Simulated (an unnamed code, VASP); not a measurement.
**ZrOs in VASP and in the unnamed code**

```
Zr Os
1.0
     3.21890    0.00000    0.00000
     0.00000    3.21890    0.00000
     0.00000    0.00000    3.21890
Zr Os
1 1
Direct
  0.50000 0.50000 0.50000
  0.00000 0.00000 0.00000
```

Change from the starting cell: volume scaled by 0.96, crystal datasets.

Alike in both runs: task electric field gradients; functional PBE; k mesh 13 × 13 × 13; occupations fermi-dirac, width 0.05 eV; no spin polarisation.

|  | VASP | unnamed code |
| --- | --- | --- |
| version | VASP 6.6.1 | unnamed code |
| potentials or method | VASP PAW PBE potentials, release 64 (Zr_sv, Os), cutoff 520 eV | all-electron PAW with datasets made for the crystal, scalar-relativistic |

|  | VASP | unnamed code | unnamed code less VASP |
| --- | --- | --- | --- |
| pressure (GPa) | 13.9 | 13.7 | -0.11 |
| Vzz of the field gradient on the site that differs most (V/Å²) | 0.0 | 0.0 | 0.00 |

The unnamed code ran all-electron here, so the differences hold the error of VASP's frozen core and of both bases. The unnamed code warned: «gradients_without_spin_orbit».

The runs have no spin-orbit coupling, so splittings on Os are missing.
